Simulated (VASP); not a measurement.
Crystal: LaRh3C.

```
CELL_PARAMETERS angstrom
4.26694 0.00000 0.00000
0.00000 4.26694 0.00000
0.00000 0.00000 4.26694
ATOMIC_POSITIONS crystal
La 0.50000 0.50000 0.50000
Rh 0.50000 0.00000 0.00000
Rh 0.00000 0.50000 0.00000
Rh 0.00000 0.00000 0.50000
C 0.00000 0.00000 0.00000
```

The cell is a database's computed one.

```yaml
Program: VASP 6.6.1
Task: relaxation of cell and atoms
Functional: PBEsol
Potentials_or_basis: VASP PAW PBE potentials, release 64 (La, Rh_pv, C)
Cutoff: 600 eV
k_mesh: 6 × 6 × 6
Occupations: gaussian, width 0.03 eV
Spin: no spin polarisation
```

At the start: pressure -9.2 GPa; volume 15.54 Å³/atom.

Task: Where does the relaxation end?

Result: Over 4 steps the energy falls by 23.1 meV/atom and the volume is 14.77 Å³/atom (-5.0 %); space group Pm-3m (No. 221, to 0.05 Å).

Step by step:
```tsv
step	energy change (eV)	largest force (eV/Å)	pressure (GPa)	volume (Å³)
1	0.0000	0.0000	-9.18	77.69
2	0.2140	0.0000	19.92	68.10
3	-0.1152	0.0000	-0.30	73.92
4	-0.1153	0.0000	0.03	73.83
```

Final structure:
```
La Rh C
1.0
     4.19505    0.00000    0.00000
     0.00000    4.19505    0.00000
     0.00000    0.00000    4.19505
La Rh C
1 3 1
Direct
  0.50000 0.50000 0.50000
  0.50000 0.00000 0.00000
  0.00000 0.50000 0.00000
  0.00000 0.00000 0.50000
  0.00000 0.00000 0.00000
```

Caveat: the PAW data sets were made with another functional, which shifts forces and pressure a little.

The PBEsol cell relaxation behind this (5 atoms in its input) needed 2.5 min of wall time on one MPI rank of Intel Xeon Platinum 8559C (Emerald Rapids). Command: `mpirun -np 1 vasp_std > vasp.out`. The host was shared with other jobs, which can slow a run.
